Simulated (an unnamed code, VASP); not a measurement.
# Cross-check of Ga24Si23N24O46 (amorphous SiO2 against GaN(10-10), 10.3 A) between VASP and the unnamed code

One calculation is typed for both programs; each brings its own data sets. How far apart do they land? Of the first pair: The structure shown is the start of the unnamed-code relaxation below; VASP solves that cell, so the two are compared at the walk's first step.

Main program and level: unnamed code; plane waves, with VASP 6.6.1 beside it; PBE.

## Step 1: The starting structure

The cell holds 117 atoms: 24 Ga, 24 N, 23 Si and 46 O. Its edges and angles: a = 10.460 Å, b = 9.630 Å, c = 16.139 Å, α = 90.0°, β = 90.0°, γ = 90.0°. It derives from GaN (4 planes of wurtzite GaN(10-10)). A slab of 4 planes of wurtzite GaN(10-10) (starting lattice constant a = 3.21 A, c = 5.23 A), 10.46 x 9.63 A in plane. 69 atoms (23 Si, 46 O) packed at random between the slab and its periodic image at 2.2 g/cm^3 (a layer of 10.4 A) and pushed apart as soft spheres. Langevin MD at fixed cell with the MACE-MP-0b2 small potential (Batatia et al., arXiv:2401.00096), steps of 1.5 fs: 0.63 ps at 3200 K with the crystal held, 3200 to 1000 K in 1.8 ps with the crystal held, 1000 to 300 K in 0.9 ps with its inner planes held; soft walls kept the melt out of the crystal while it was held. Then all atoms and the cell's height relaxed. The structure's axis is c.

## Step 2: unnamed code: relaxation, PBE

The unnamed code runs on its default PAW (the set named soft_2) files.

The two programs are compared at the cell with which this relaxation starts, whose forces are those of its first step.

Contents of input.yaml:

```yaml
crystal:
  lattice:
    - [10.46, 0.0, 0.0]
    - [0.0, 9.63, 0.0]
    - [0.0, 0.0, 16.13867]
  atoms:
    - { symbol: Ga, position: [0.93752, 0.98542, 0.27925] }
    - { symbol: "N", position: [0.03138, 0.00671, 0.03857] }
    - { symbol: Ga, position: [0.20779, 0.99842, 0.04339] }
    - { symbol: "N", position: [0.30352, 0.0048, 0.29215] }
    - { symbol: Ga, position: [0.97309, 0.16681, 0.09293] }
    - { symbol: "N", position: [0.02999, 0.16925, 0.21027] }
    - { symbol: Ga, position: [0.20633, 0.16544, 0.2475] }
    - { symbol: "N", position: [0.28016, 0.14898, 0.11074] }
    - { symbol: Ga, position: [0.96184, 0.33657, 0.25992] }
    - { symbol: "N", position: [0.05413, 0.34973, 0.03611] }
    - { symbol: Ga, position: [0.22028, 0.32843, 0.09372] }
    - { symbol: "N", position: [0.29629, 0.33289, 0.26095] }
    - { symbol: Ga, position: [0.96595, 0.51077, 0.092] }
    - { symbol: "N", position: [0.03523, 0.50161, 0.20461] }
    - { symbol: Ga, position: [0.21854, 0.49561, 0.22653] }
    - { symbol: "N", position: [0.28559, 0.51257, 0.10647] }
    - { symbol: Ga, position: [0.98872, 0.67291, 0.25746] }
    - { symbol: "N", position: [0.02828, 0.67861, 0.04929] }
    - { symbol: Ga, position: [0.20067, 0.67645, 0.06701] }
    - { symbol: "N", position: [0.26786, 0.67646, 0.26481] }
    - { symbol: Ga, position: [0.96488, 0.84754, 0.09258] }
    - { symbol: "N", position: [0.02954, 0.84829, 0.20773] }
    - { symbol: Ga, position: [0.21265, 0.86061, 0.22169] }
    - { symbol: "N", position: [0.27939, 0.84148, 0.10782] }
    - { symbol: Ga, position: [0.48369, 0.01075, 0.25643] }
    - { symbol: "N", position: [0.52631, 0.99999, 0.03596] }
    - { symbol: Ga, position: [0.72122, 0.00688, 0.03139] }
    - { symbol: "N", position: [0.768, 0.0112, 0.24666] }
    - { symbol: Ga, position: [0.46086, 0.16692, 0.09661] }
    - { symbol: "N", position: [0.53534, 0.17666, 0.20241] }
    - { symbol: Ga, position: [0.72201, 0.17981, 0.20261] }
    - { symbol: "N", position: [0.78237, 0.17551, 0.07968] }
    - { symbol: Ga, position: [0.47669, 0.33727, 0.26989] }
    - { symbol: "N", position: [0.51981, 0.3393, 0.03255] }
    - { symbol: Ga, position: [0.71008, 0.33954, 0.0393] }
    - { symbol: "N", position: [0.78622, 0.34383, 0.24439] }
    - { symbol: Ga, position: [0.46822, 0.51009, 0.10278] }
    - { symbol: "N", position: [0.52558, 0.52053, 0.2198] }
    - { symbol: Ga, position: [0.71257, 0.50743, 0.21079] }
    - { symbol: "N", position: [0.7732, 0.50658, 0.08527] }
    - { symbol: Ga, position: [0.45239, 0.69817, 0.28989] }
    - { symbol: "N", position: [0.52297, 0.67652, 0.02425] }
    - { symbol: Ga, position: [0.71672, 0.67376, 0.03998] }
    - { symbol: "N", position: [0.78773, 0.67536, 0.25248] }
    - { symbol: Ga, position: [0.46115, 0.83693, 0.09769] }
    - { symbol: "N", position: [0.52744, 0.83455, 0.20972] }
    - { symbol: Ga, position: [0.7159, 0.84253, 0.20347] }
    - { symbol: "N", position: [0.77474, 0.84043, 0.08612] }
    - { symbol: Si, position: [0.00205, 0.45763, 0.42746] }
    - { symbol: Si, position: [0.6996, 0.13192, 0.7043] }
    - { symbol: Si, position: [0.66229, 0.71773, 0.50645] }
    - { symbol: Si, position: [0.12867, 0.37817, 0.94451] }
    - { symbol: Si, position: [0.68513, 0.91382, 0.84272] }
    - { symbol: Si, position: [0.08499, 0.66496, 0.54107] }
    - { symbol: Si, position: [0.80158, 0.70062, 0.35749] }
    - { symbol: Si, position: [0.49436, 0.68755, 0.91927] }
    - { symbol: Si, position: [0.06133, 0.9582, 0.45262] }
    - { symbol: Si, position: [0.22685, 0.58922, 0.83589] }
    - { symbol: Si, position: [0.70101, 0.61633, 0.79444] }
    - { symbol: Si, position: [0.50715, 0.61629, 0.64546] }
    - { symbol: Si, position: [0.79157, 0.02028, 0.52546] }
    - { symbol: Si, position: [0.48627, 0.29394, 0.61447] }
    - { symbol: Si, position: [0.25747, 0.09683, 0.66278] }
    - { symbol: Si, position: [0.34036, 0.96264, 0.39881] }
    - { symbol: Si, position: [0.13339, 0.32033, 0.77718] }
    - { symbol: Si, position: [0.44226, 0.31635, 0.93629] }
    - { symbol: Si, position: [0.44983, 0.9997, 0.94127] }
    - { symbol: Si, position: [0.85687, 0.49506, 0.57007] }
    - { symbol: Si, position: [0.56981, 0.1859, 0.44023] }
    - { symbol: Si, position: [0.2597, 0.76366, 0.68909] }
    - { symbol: Si, position: [0.85533, 0.37247, 0.73706] }
    - { symbol: O, position: [0.80924, 0.49575, 0.8007] }
    - { symbol: O, position: [0.65949, 0.69951, 0.40395] }
    - { symbol: O, position: [0.56975, 0.28769, 0.36155] }
    - { symbol: O, position: [0.76548, 0.08194, 0.61896] }
    - { symbol: O, position: [0.05679, 0.02164, 0.35995] }
    - { symbol: O, position: [0.90354, 0.57188, 0.38069] }
    - { symbol: O, position: [0.91349, 0.38838, 0.50095] }
    - { symbol: O, position: [0.12578, 0.54083, 0.90836] }
    - { symbol: O, position: [0.63446, 0.61643, 0.704] }
    - { symbol: O, position: [0.80009, 0.40423, 0.64561] }
    - { symbol: O, position: [0.73772, 0.85945, 0.52962] }
    - { symbol: O, position: [0.40358, 0.70438, 0.69981] }
    - { symbol: O, position: [0.54545, 0.27901, 0.52384] }
    - { symbol: O, position: [0.26945, 0.9349, 0.68172] }
    - { symbol: O, position: [0.45211, 0.07325, 0.42837] }
    - { symbol: O, position: [0.70666, 0.10456, 0.45649] }
    - { symbol: O, position: [0.9645, 0.61005, 0.59815] }
    - { symbol: O, position: [0.08363, 0.2759, 0.86948] }
    - { symbol: O, position: [0.22206, 0.98216, 0.4671] }
    - { symbol: O, position: [0.35373, 0.64085, 0.88806] }
    - { symbol: O, position: [0.41341, 0.81368, 0.38459] }
    - { symbol: O, position: [0.24383, 0.44363, 0.78082] }
    - { symbol: O, position: [0.05028, 0.35052, 0.35932] }
    - { symbol: O, position: [0.20025, 0.70152, 0.60523] }
    - { symbol: O, position: [0.0101, 0.37385, 0.72679] }
    - { symbol: O, position: [0.94646, 0.03374, 0.50887] }
    - { symbol: O, position: [0.79937, 0.22068, 0.76285] }
    - { symbol: O, position: [0.87835, 0.84273, 0.36456] }
    - { symbol: O, position: [0.1841, 0.71645, 0.77427] }
    - { symbol: O, position: [0.74769, 0.99678, 0.91717] }
    - { symbol: O, position: [0.45545, 0.4571, 0.63257] }
    - { symbol: O, position: [0.65128, 0.9998, 0.75983] }
    - { symbol: O, position: [0.28577, 0.33882, 0.95628] }
    - { symbol: O, position: [0.04851, 0.79828, 0.48645] }
    - { symbol: O, position: [0.1888, 0.17783, 0.73666] }
    - { symbol: O, position: [0.59606, 0.59055, 0.86916] }
    - { symbol: O, position: [0.11899, 0.53874, 0.47664] }
    - { symbol: O, position: [0.5281, 0.70162, 0.55827] }
    - { symbol: O, position: [0.52965, 0.86102, 0.88374] }
    - { symbol: O, position: [0.30517, 0.94734, 0.94632] }
    - { symbol: O, position: [0.75726, 0.77052, 0.81668] }
    - { symbol: O, position: [0.57375, 0.22843, 0.68777] }
    - { symbol: O, position: [0.35537, 0.19425, 0.61512] }
    - { symbol: O, position: [0.16524, 0.6853, 0.32526] }
    - { symbol: O, position: [0.73693, 0.57854, 0.53364] }
    - { symbol: O, position: [0.46727, 0.155, 0.90011] }
kpoints:
  mp_grid: { grid: [1, 1, 1] }
hamiltonian:
  xc: pbe
scf:
  occupations: { method: fermi_dirac, width: 0.025 }
output:
  forces: true
relax:
  f_tol: 0.08
  max_steps: 90
  cell: { fix: [a, b, alpha, beta, gamma] }
```

The run is started by

```bash
> dft run input.yaml --threads 4 --pin off --max-ram 8192MiB --backend cpu --events-out ev --progress --plain --runs-dir out
```

Numbers of over 12 decimals in the logs are rounded to 6 here.

The program printed:

```text
Engine: dft, x86_64-unknown-linux-gnu
Pseudopotentials: kind: paw
Pseudopotential: Ga, paw, valence charge 13, recommended cutoff 420 eV (normal), Ga.paw
Pseudopotential: N, paw, valence charge 5, recommended cutoff 420 eV (normal), N.paw
Pseudopotential: Si, paw, valence charge 4, recommended cutoff 420 eV (normal), Si.paw
Pseudopotential: O, paw, valence charge 6, recommended cutoff 420 eV (normal), O.paw
Functional definition: PBE
  parameter kappa = 0.804
  parameter beta = 0.066725
  exchange = pbe_x(kappa = kappa, mu = beta*pi^2/3)
  correlation = pbe_c(beta = beta)
Crystal: 117 atoms, lattice volume = 1625.645 Å³
Basis set: ecut = 420 eV, 31715 PW (Γ), exchange–correlation on 144×144×216 points (8 copies of the dense FFT grid, shifted against one another)
Bands: 517, of which v1, the nominal top of the filled ones, is band 400 counted from 1 (399 counted from 0)
Symmetry: 1 space group operations
Space group: P1 (ITA 1), of the structure as read, at distance tolerance 1.2e-4 Å
k-points: 1
Non-local potential: Ga, projectors of the file, l = 0: 2, l = 1: 2, l = 2: 3, l = 3: 1
Non-local potential: N, projectors of the file, l = 0: 2, l = 1: 2, l = 2: 1
Non-local potential: Si, projectors of the file, l = 0: 2, l = 1: 2, l = 2: 2
Non-local potential: O, projectors of the file, l = 0: 2, l = 1: 2, l = 2: 1
PAW form: soft (Blöchl's): semilocal exchange-correlation on the pseudo side does not see the compensation charge
PAW one-centre angular grid: Ga, 590 points (default); XC on 64 Gauss nodes
PAW one-centre angular grid: N, 110 points (default); XC on 64 Gauss nodes
PAW one-centre angular grid: Si, 110 points (default); XC on 64 Gauss nodes
PAW one-centre angular grid: O, 110 points (default); XC on 64 Gauss nodes
Initial density: superposition of atomic densities (neutral atoms: chi_scale 0, normalization atom), corrected by the library's trained network
Initial wavefunctions: pseudopotential atomic-orbital guess
Functional: x = pbe(κ = 0.804, μ = 0.219515), c = pbe(β = 0.066725)
SCF iter   1: F=—  HF=-140799.836458 eV  |F-HF|=—  |Δ(HF+E_count)|=         —  Δρ=7.03e-3  dr2=2.41e0  ethr=1.77e-3  ⟨swp⟩=7.0  Hψ=2107  notcnv=0  defer=104
preconditioner: auto → Resta (q_TF=auto, 2.424 Å⁻¹)  ε∞=3.6  [insulator: Δε(μ)=0.676 eV  Ē_g=16.091 eV  σ=0.025 eV  W_gap=1.00  n_scr=394 (ndim 8)  ℏωp=26.0 eV  f_vac=0.192  D(μ)=0.00/eV (n_scr^D=0)  ε∞_Penn≈3.6]
SCF iter   2: F=—  HF=-140799.986995 eV  |F-HF|=—  |Δ(HF+E_count)|=   1.51e-1  Δρ=1.56e-2  dr2=1.65e1  ethr=3.01e-4  ⟨swp⟩=3.0  Hψ=607  notcnv=0  defer=111  recentre
SCF iter   3: F=—  HF=-140799.660616 eV  |F-HF|=—  |Δ(HF+E_count)|=   3.26e-1  Δρ=5.48e-3  dr2=1.73e0  ethr=3.01e-4  ⟨swp⟩=2.0  Hψ=563  notcnv=0  defer=111
SCF iter   4: F=—  HF=-140799.505151 eV  |F-HF|=—  |Δ(HF+E_count)|=   1.55e-1  Δρ=3.74e-3  dr2=9.02e-1  ethr=2.16e-4  ⟨swp⟩=1.0  Hψ=595  notcnv=0  defer=111
SCF iter   5: F=—  HF=-140799.576769 eV  |F-HF|=—  |Δ(HF+E_count)|=   7.16e-2  Δρ=1.22e-2  dr2=9.32e0  ethr=1.13e-4  ⟨swp⟩=2.0  Hψ=414  notcnv=0  defer=111  recentre
SCF iter   6: F=—  HF=-140799.559610 eV  |F-HF|=—  |Δ(HF+E_count)|=   1.72e-2  Δρ=1.10e-2  dr2=8.60e0  ethr=1.13e-4  ⟨swp⟩=1.0  Hψ=595  notcnv=0  defer=111
SCF iter   7: F=—  HF=-140799.443467 eV  |F-HF|=—  |Δ(HF+E_count)|=   1.16e-1  Δρ=2.54e-3  dr2=4.41e-1  ethr=1.13e-4  ⟨swp⟩=2.0  Hψ=414  notcnv=0  defer=111
SCF iter   8: F=—  HF=-140799.433102 eV  |F-HF|=—  |Δ(HF+E_count)|=   1.04e-2  Δρ=2.38e-3  dr2=3.08e-1  ethr=5.52e-5  ⟨swp⟩=2.0  Hψ=408  notcnv=0  defer=111
SCF iter   9: F=—  HF=-140799.427797 eV  |F-HF|=—  |Δ(HF+E_count)|=   5.31e-3  Δρ=4.95e-4  dr2=8.96e-3  ethr=3.85e-5  ⟨swp⟩=1.0  Hψ=406  notcnv=0  defer=111
SCF iter  10: F=—  HF=-140799.427499 eV  |F-HF|=—  |Δ(HF+E_count)|=   2.97e-4  Δρ=1.73e-4  dr2=1.29e-3  ethr=1.12e-6  ⟨swp⟩=2.0  Hψ=411  notcnv=0  defer=111
SCF iter  11: F=—  HF=-140799.427439 eV  |F-HF|=—  |Δ(HF+E_count)|=   5.99e-5  Δρ=1.12e-4  dr2=8.14e-4  ethr=1.61e-7  ⟨swp⟩=2.0  Hψ=419  notcnv=0  defer=111
SCF iter  12: F=—  HF=-140799.427433 eV  |F-HF|=—  |Δ(HF+E_count)|=   6.58e-6  Δρ=2.76e-5  dr2=2.54e-5  ethr=1.02e-7  ⟨swp⟩=2.0  Hψ=409  notcnv=0  defer=111
SCF iter  13: F=—  HF=-140799.429301 eV  |F-HF|=—  |Δ(HF+E_count)|=   1.87e-3  Δρ=2.79e-5  dr2=3.62e-5  ethr=3.17e-9  ⟨swp⟩=2.0  Hψ=916  notcnv=0  defer=111
SCF iter  14: F=—  HF=-140799.429301 eV  |F-HF|=—  |Δ(HF+E_count)|=   8.32e-7  Δρ=1.82e-5  dr2=1.88e-5  ethr=3.17e-9  ⟨swp⟩=2.0  Hψ=416  notcnv=0  defer=111
SCF iter  15: F=—  HF=-140799.429301 eV  |F-HF|=—  |Δ(HF+E_count)|=   1.51e-7  Δρ=9.78e-6  dr2=5.33e-6  ethr=2.35e-9  ⟨swp⟩=1.0  Hψ=406  notcnv=0  defer=111
SCF iter  16: F=—  HF=-140799.429301 eV  |F-HF|=—  |Δ(HF+E_count)|=   8.64e-8  Δρ=3.60e-6  dr2=5.51e-7  ethr=6.67e-10  ⟨swp⟩=1.0  Hψ=406  notcnv=0  defer=111
[...]
- { symbol: Ga, position: [0.237105, 0.329641, 0.082911] }
    - { symbol: N, position: [0.298050, 0.335749, 0.249844] }
    - { symbol: Ga, position: [0.972613, 0.513603, 0.093632] }
    - { symbol: N, position: [0.035456, 0.506332, 0.204650] }
    - { symbol: Ga, position: [0.219044, 0.498283, 0.218525] }
    - { symbol: N, position: [0.291876, 0.515931, 0.101559] }
    - { symbol: Ga, position: [1.003730, 0.684874, 0.254956] }
    - { symbol: N, position: [0.029972, 0.678584, 0.044690] }
    - { symbol: Ga, position: [0.202679, 0.673593, 0.061557] }
    - { symbol: N, position: [0.262512, 0.677473, 0.258628] }
    - { symbol: Ga, position: [0.974566, 0.851922, 0.085926] }
    - { symbol: N, position: [0.034781, 0.856889, 0.200568] }
    - { symbol: Ga, position: [0.217442, 0.855681, 0.207569] }
    - { symbol: N, position: [0.286247, 0.839305, 0.095811] }
    - { symbol: Ga, position: [0.478282, -0.00519788, 0.255528] }
    - { symbol: N, position: [0.534050, 1.004302, 0.036692] }
    - { symbol: Ga, position: [0.726971, 0.00979477, 0.029397] }
    - { symbol: N, position: [0.782351, 0.00653595, 0.253466] }
    - { symbol: Ga, position: [0.470290, 0.164920, 0.103190] }
    - { symbol: N, position: [0.540197, 0.166382, 0.210489] }
    - { symbol: Ga, position: [0.726703, 0.174085, 0.213270] }
    - { symbol: N, position: [0.789293, 0.174103, 0.081414] }
    - { symbol: Ga, position: [0.474073, 0.333439, 0.270170] }
    - { symbol: N, position: [0.523399, 0.336883, 0.042577] }
    - { symbol: Ga, position: [0.708829, 0.339009, 0.056275] }
    - { symbol: N, position: [0.791020, 0.342864, 0.248500] }
    - { symbol: Ga, position: [0.472973, 0.508870, 0.104325] }
    - { symbol: N, position: [0.533320, 0.519856, 0.220902] }
    - { symbol: Ga, position: [0.721960, 0.511637, 0.223868] }
    - { symbol: N, position: [0.781419, 0.509433, 0.087697] }
    - { symbol: Ga, position: [0.449690, 0.695323, 0.273575] }
    - { symbol: N, position: [0.532463, 0.675159, 0.022591] }
    - { symbol: Ga, position: [0.719833, 0.675722, 0.046126] }
    - { symbol: N, position: [0.800552, 0.683112, 0.261266] }
    - { symbol: Ga, position: [0.468871, 0.837051, 0.091714] }
    - { symbol: N, position: [0.536898, 0.829313, 0.200314] }
    - { symbol: Ga, position: [0.727960, 0.845473, 0.204675] }
    - { symbol: N, position: [0.782390, 0.843456, 0.085436] }
    - { symbol: Si, position: [0.00105237, 0.457231, 0.430801] }
    - { symbol: Si, position: [0.696665, 0.131365, 0.703330] }
    - { symbol: Si, position: [0.665318, 0.713074, 0.510577] }
    - { symbol: Si, position: [0.130885, 0.375980, 0.946681] }
    - { symbol: Si, position: [0.687837, 0.917630, 0.843433] }
    - { symbol: Si, position: [0.076384, 0.671735, 0.547561] }
    - { symbol: Si, position: [0.816471, 0.697520, 0.365822] }
    - { symbol: Si, position: [0.502417, 0.686227, 0.919049] }
    - { symbol: Si, position: [0.021033, 0.932212, 0.436103] }
    - { symbol: Si, position: [0.235481, 0.584295, 0.838061] }
    - { symbol: Si, position: [0.704243, 0.623380, 0.790731] }
    - { symbol: Si, position: [0.506722, 0.612303, 0.645483] }
    - { symbol: Si, position: [0.768475, 0.019763, 0.526486] }
    - { symbol: Si, position: [0.472996, 0.291153, 0.616890] }
    - { symbol: Si, position: [0.261909, 0.091669, 0.686164] }
    - { symbol: Si, position: [0.318616, 0.955348, 0.381459] }
    - { symbol: Si, position: [0.126005, 0.320054, 0.783401] }
    - { symbol: Si, position: [0.455275, 0.333151, 0.934158] }
    - { symbol: Si, position: [0.458079, 1.011121, 0.943553] }
    - { symbol: Si, position: [0.862090, 0.488746, 0.571904] }
    - { symbol: Si, position: [0.531571, 0.182534, 0.441854] }
    - { symbol: Si, position: [0.257744, 0.753832, 0.689880] }
    - { symbol: Si, position: [0.853000, 0.373627, 0.734490] }
    - { symbol: O, position: [0.812027, 0.501447, 0.794853] }
    - { symbol: O, position: [0.675879, 0.713934, 0.411080] }
    - { symbol: O, position: [0.549282, 0.291351, 0.369187] }
    - { symbol: O, position: [0.764232, 0.083616, 0.620429] }
    - { symbol: O, position: [0.036812, 0.043338, 0.360156] }
    - { symbol: O, position: [0.886049, 0.552446, 0.390469] }
    - { symbol: O, position: [0.925490, 0.381882, 0.507516] }
    - { symbol: O, position: [0.137995, 0.538821, 0.910971] }
    - { symbol: O, position: [0.633536, 0.617369, 0.703581488097] }
    - { symbol: O, position: [0.799240, 0.398719, 0.644651] }
    - { symbol: O, position: [0.720155, 0.858882, 0.543168] }
    - { symbol: O, position: [0.406106, 0.708611, 0.696573] }
    - { symbol: O, position: [0.501125, 0.277406, 0.523300] }
    - { symbol: O, position: [0.258491, 0.929529, 0.685273] }
    - { symbol: O, position: [0.409244, 0.079223, 0.423915] }
    - { symbol: O, position: [0.660164, 0.094871, 0.468921] }
    - { symbol: O, position: [0.967585, 0.598641, 0.606864] }
    - { symbol: O, position: [0.071309, 0.284357, 0.872761] }
    - { symbol: O, position: [0.197917, 0.923633, 0.439194] }
    - { symbol: O, position: [0.360559, 0.650094, 0.884962] }
    - { symbol: O, position: [0.436463, 0.840344, 0.358483] }
    - { symbol: O, position: [0.242947, 0.435571, 0.784832] }
    - { symbol: O, position: [0.054103, 0.356567, 0.362846] }
    - { symbol: O, position: [0.199901, 0.692223, 0.608682] }
[...]
- { symbol: O, position: [0.536014, 0.864918, 0.888160] }
    - { symbol: O, position: [0.311238, 0.967379, 0.941538] }
    - { symbol: O, position: [0.760967, 0.778205, 0.810501] }
    - { symbol: O, position: [0.567646, 0.220823, 0.682500] }
    - { symbol: O, position: [0.340101, 0.191192, 0.630364] }
    - { symbol: O, position: [0.165082, 0.692189, 0.322767] }
    - { symbol: O, position: [0.744071, 0.575832, 0.536056] }
    - { symbol: O, position: [0.485380, 0.163835, 0.903796] }
```

Elapsed: 8.6 min, on 4 threads of Intel Xeon Platinum 8259CL at 2.50GHz (Skylake/Cascade Lake), shared host; peak memory 2.7 GiB.

[end of part 1 of 2]

[Lines on the potential files, build, host, timing and source positions are cut from VASP's logs without a mark.]

[Logs are printed without paths, hosts, clocks, repeated set-up lines and the standing remarks that a program may print on its own settings, such as how far it seeks lower states.]

[Hosts, paths, dates, database ids (printed as entryN), source tags and the programs' standing remarks are cut or masked in the printed files.]

[VASP runs that did not converge can be left out without a line of their own.]
